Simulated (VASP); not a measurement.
# Pt3Pb (Pm-3m) in VASP: further runs, part 2 of 2

VASP 6.6.1. Earlier steps stand in the parts before.

## 3. Single point, r2SCAN

This run uses another cell than the first one, of 16.47 Å³/atom.

Input file POSCAR:

```
Pt3Pb
1.0
    4.0385514500      0.0000000000      0.0000000000
    0.0000000000      4.0385514500      0.0000000000
    0.0000000000      0.0000000000      4.0385514500
Pt Pb
3 1
Direct
    0.0000000000      0.5000000000      0.5000000000
    0.5000000000      0.0000000000      0.5000000000
    0.5000000000      0.5000000000      0.0000000000
    0.0000000000      0.0000000000      0.0000000000
```

Input file INCAR.step1:

```
SYSTEM = Pt3Pb
PREC = Accurate
ENCUT = 520
ISMEAR = -1
SIGMA = 0.1
LREAL = .False.
LASPH = .True.
NELM = 80
NBANDS = 30
GGA = PE
ALGO = Normal
EDIFF = 1E-4
LWAVE = .True.
LCHARG = .False.
```

Input file INCAR.step2:

```
SYSTEM = Pt3Pb
PREC = Accurate
ENCUT = 520
EDIFF = 1E-7
ISMEAR = -1
SIGMA = 0.1
LREAL = .False.
LASPH = .True.
NELM = 80
ALGO = Normal
ISIF = 2
LWAVE = .False.
LCHARG = .False.
METAGGA = R2SCAN
LMIXTAU = .True.
NBANDS = 30
ISTART = 1
```

Input file KPOINTS:

```
Automatic mesh
0
Gamma
  8 8 8
  0 0 0
```

Potentials or basis: VASP PAW PBE potentials, release 64 (Pt, Pb_d).

Command:

```bash
> cat potpaw_PBE.64/Pt/POTCAR potpaw_PBE.64/Pb_d/POTCAR > POTCAR
> cp INCAR.step1 INCAR
> mpirun -np 1 vasp_std > vasp.out
> cp INCAR.step2 INCAR
> mpirun -np 1 vasp_std > vasp.out
```

OUTCAR:

```text
SYSTEM = Pt3Pb
   PREC = Accurate
   ENCUT = 520
   EDIFF = 1E-7
   ISMEAR = -1
   LREAL = .False.
   LASPH = .True.
   NELM = 80
   ISIF = 2
   METAGGA = R2SCAN
   ISTART = 1

 ion  position               nearest neighbor table
   1  0.000  0.500  0.500-   2 2.86   3 2.86   4 2.86   3 2.86   4 2.86   2 2.86   4 2.86   4 2.86
                             2 2.86   3 2.86   3 2.86   2 2.86
   2  0.500  0.000  0.500-   1 2.86   3 2.86   4 2.86   3 2.86   4 2.86   1 2.86   3 2.86   3 2.86
                             1 2.86   4 2.86   4 2.86   1 2.86
   3  0.500  0.500  0.000-   1 2.86   2 2.86   4 2.86   1 2.86   2 2.86   2 2.86   4 2.86   2 2.86
                             1 2.86   4 2.86   1 2.86   4 2.86
   4  0.000  0.000  0.000-   1 2.86   2 2.86   3 2.86   1 2.86   2 2.86   1 2.86   3 2.86   1 2.86
                             2 2.86   3 2.86   2 2.86   3 2.86

  LATTYP: Found a simple cubic cell.
 ALAT       =     4.0385514500

  Lattice vectors:

 A1 = (   4.0385514500,   0.0000000000,   0.0000000000)
 A2 = (   0.0000000000,   4.0385514500,   0.0000000000)
 A3 = (   0.0000000000,   0.0000000000,   4.0385514500)

[... 176 lines left out ...]

 E-fermi :  11.4918     XC(G=0): -14.1622

 val. band max:       11.3566237658   @ k =   0.1250   0.1250   0.0000
 cond. band min:      11.5249887467   @ k =   0.5000   0.5000   0.5000
 fundamental gap:      0.1683649809
 Fermi energy:        11.4918166676

 k-point     1 :       0.0000    0.0000    0.0000
  band No.  band energies     occupation
      1      -6.6585      2.00000
      2      -6.6585      2.00000
      3      -6.6053      2.00000
      4      -6.6053      2.00000
      5      -6.6053      2.00000
      6      -1.5202      2.00000
[... 781 lines left out ...]
     29      20.4200      0.00000
     30      22.2209      0.00000

 [... further k-points ...]

------------------------ aborting loop because EDIFF is reached ----------------------------------------

  FORCE on cell =-STRESS in cart. coord.  units (eV):
  Direction    XX          YY          ZZ          XY          YZ          ZX
  --------------------------------------------------------------------------------------
  -------------------------------------------------------------------------------------
  Total        3.9138498      3.9138498      3.9138498     -0.0000000      0.0000000      0.0000000
  in kB       95.2002041     95.2002041     95.2002041     -0.0000000      0.0000000      0.0000000
  external PRESSURE =      95.2002041 kB  Pullay stress =       0.0000000 kB

 VOLUME and BASIS-vectors are now :
 -----------------------------------------------------------------------------
  energy-cutoff  :      520.00
  volume of cell :       65.87
      direct lattice vectors                 reciprocal lattice vectors
     4.038551450  0.000000000  0.000000000     0.247613535  0.000000000  0.000000000
     0.000000000  4.038551450  0.000000000     0.000000000  0.247613535  0.000000000
     0.000000000  0.000000000  4.038551450     0.000000000  0.000000000  0.247613535

 POSITION                                       TOTAL-FORCE (eV/Angst)
 -----------------------------------------------------------------------------------
      0.00000      2.01928      2.01928         0.000000      0.000000      0.000000
      2.01928      0.00000      2.01928         0.000000      0.000000      0.000000
      2.01928      2.01928      0.00000         0.000000      0.000000      0.000000
      0.00000      0.00000      0.00000         0.000000      0.000000      0.000000
 -----------------------------------------------------------------------------------
    total drift:                                0.000000      0.000000     -0.000000

  FREE ENERGIE OF THE ION-ELECTRON SYSTEM (eV)
  ---------------------------------------------------
  free  energy   TOTEN  =      -211.1633607577 eV

  energy  without entropy=     -211.1268806532  energy(sigma->0) =     -211.14512071
```

OUTCAR.step1:

```text
SYSTEM = Pt3Pb
   PREC = Accurate
   ENCUT = 520
   ISMEAR = -1
   LREAL = .False.
   LASPH = .True.
[... 1023 lines left out ...]
      2.01928      0.00000      2.01928         0.000000      0.000000      0.000000
      2.01928      2.01928      0.00000         0.000000      0.000000      0.000000
      0.00000      0.00000      0.00000         0.000000      0.000000      0.000000
 -----------------------------------------------------------------------------------
    total drift:                                0.000000      0.000000     -0.000000

  FREE ENERGIE OF THE ION-ELECTRON SYSTEM (eV)
  ---------------------------------------------------
  free  energy   TOTEN  =       -21.9726390877 eV

  energy  without entropy=      -21.9331355357  energy(sigma->0) =      -21.95288731
```

OSZICAR.step1:

```text
N       E                     dE             d eps       ncg     rms          rms(c)
DAV:   1     0.412280115596E+03    0.41228E+03   -0.21374E+04  2116   0.168E+03
DAV:   2     0.949476282602E+01   -0.40279E+03   -0.37894E+03  2288   0.432E+02
DAV:   3    -0.218262003432E+02   -0.31321E+02   -0.30115E+02  2352   0.121E+02
DAV:   4    -0.227056606027E+02   -0.87946E+00   -0.87689E+00  2418   0.193E+01
DAV:   5    -0.227378936864E+02   -0.32233E-01   -0.32230E-01  2930   0.400E+00    0.173E+01
DAV:   6    -0.220763293454E+02    0.66156E+00   -0.14924E+00  2340   0.855E+00    0.915E+00
DAV:   7    -0.219812771571E+02    0.95052E-01   -0.14994E-01  2910   0.441E+00    0.337E+00
DAV:   8    -0.219736404402E+02    0.76367E-02   -0.16413E-02  2976   0.985E-01    0.293E-01
DAV:   9    -0.219726369196E+02    0.10035E-02   -0.52087E-03  2784   0.907E-01    0.420E-02
DAV:  10    -0.219726390877E+02   -0.21680E-05   -0.13265E-04  1536   0.168E-01
   1 F= -.21972639E+02 E0= -.21952887E+02  d E =-.395036E-01
```

Wall time 3.2 min (1 thread of Intel Xeon Platinum 8375C at 2.90GHz (Ice Lake), shared host); peak memory 0.21 GiB.

What came out:

- Free energy: -211.1634 eV
- Pressure: 9.5 GPa
- Band gap on the k mesh: zero (bands 22 and 23 overlap by 0.48 eV)

Caveat: the cell stands under pressure; the PAW data sets were made with another functional, which shifts forces and pressure a little; spin-orbit coupling is left out, which moves the levels of the heavy elements.

## 4. Single point, r2SCAN

This run uses another cell than the first one, of 16.81 Å³/atom.

Input file POSCAR:

```
Pt3Pb
1.0
    4.0664044100      0.0000000000      0.0000000000
    0.0000000000      4.0664044100      0.0000000000
    0.0000000000      0.0000000000      4.0664044100
Pt Pb
3 1
Direct
    0.0000000000      0.5000000000      0.5000000000
    0.5000000000      0.0000000000      0.5000000000
    0.5000000000      0.5000000000      0.0000000000
    0.0000000000      0.0000000000      0.0000000000
```

Input file INCAR.step1:

```
SYSTEM = Pt3Pb
  ALGO = Normal
  EDIFF = 1E-4
  ENCUT = 520
  GGA = PE
  ISMEAR = -1
  LASPH = .True.
  LCHARG = .False.
  LREAL = .False.
  LWAVE = .True.
  NBANDS = 30
  NELM = 100
  PREC = Accurate
  SIGMA = 0.1
```

Input file INCAR.step2:

```
SYSTEM = Pt3Pb
  ALGO = Normal
  EDIFF = 1E-7
  ENCUT = 520
  ISIF = 2
  ISMEAR = -1
  ISTART = 1
  LASPH = .True.
  LCHARG = .False.
  LMIXTAU = .True.
  LREAL = .False.
  LWAVE = .False.
  METAGGA = R2SCAN
  NBANDS = 30
  NELM = 100
  PREC = Accurate
  SIGMA = 0.1
```

Input file KPOINTS:

```
k-points
0
Gamma
  8 8 8
  0 0 0
```

Command:

```bash
> cat potpaw_PBE.64/Pt/POTCAR potpaw_PBE.64/Pb_d/POTCAR > POTCAR
> cp INCAR.step1 INCAR
> mpirun -np 1 vasp_std > vasp.out
> cp INCAR.step2 INCAR
> mpirun -np 1 vasp_std > vasp.out
```

Run time: 3.7 min. Hardware: 1 thread of Intel Xeon Platinum 8375C at 2.90GHz (Ice Lake), shared host; peak memory 0.2 GiB.

It converged, with:

```
Free energy            : -211.2247 eV
Pressure               : 4.7 GPa
Band gap on the k mesh : zero (bands 22 and 23 overlap by 0.46 eV)
```

Levels at points of the mesh, in eV from the Fermi level:
```tsv
k point	band 18	band 19	band 20	band 21	band 22	band 23	band 24	band 25	band 26	band 27
(0.00, 0.00, 0.00)	-0.99	-0.99	-0.99	-0.53	0.06	0.06	0.06	1.66	6.41	6.41
(0.50, 0.00, 0.00)	-2.48	-2.48	-2.43	-1.24	0.06	1.25	4.29	4.29	5.82	5.82
(0.50, 0.50, 0.00)	-2.78	-2.36	-2.17	-1.90	-1.62	0.87	0.87	5.15	7.28	7.85
(0.50, 0.50, 0.50)	-2.54	-2.05	-2.05	-0.59	-0.40	-0.40	-0.40	-0.04	3.67	3.67
```

Caveat: the cell stands under pressure; the PAW data sets were made with another functional, which shifts forces and pressure a little; spin-orbit coupling is left out, which moves the levels of the heavy elements.

## 5. Summary

```csv
cell,gap on the mesh (eV),pressure (GPa)
"a = 4.010 Å, 4 atoms",none,15.0
"a = 4.039 Å, 4 atoms",none,9.5
"a = 4.066 Å, 4 atoms",none,4.7
```

Alike in all rows: task single point; level r2SCAN; potentials or basis VASP PAW PBE potentials, release 64 (Pt, Pb_d); no spin polarisation; k mesh 8 × 8 × 8; cutoff (eV) 520; smearing fermi-dirac 0.1 eV.

Caveats: the cell stands under pressure; the PAW data sets were made with another functional, which shifts forces and pressure a little; spin-orbit coupling is left out, which moves the levels of the heavy elements.

Total energies depend on the potentials used, so only differences within one code and one set of settings carry meaning.

The gap in the log of VASP goes by the Fermi energy; the results here count the filled bands.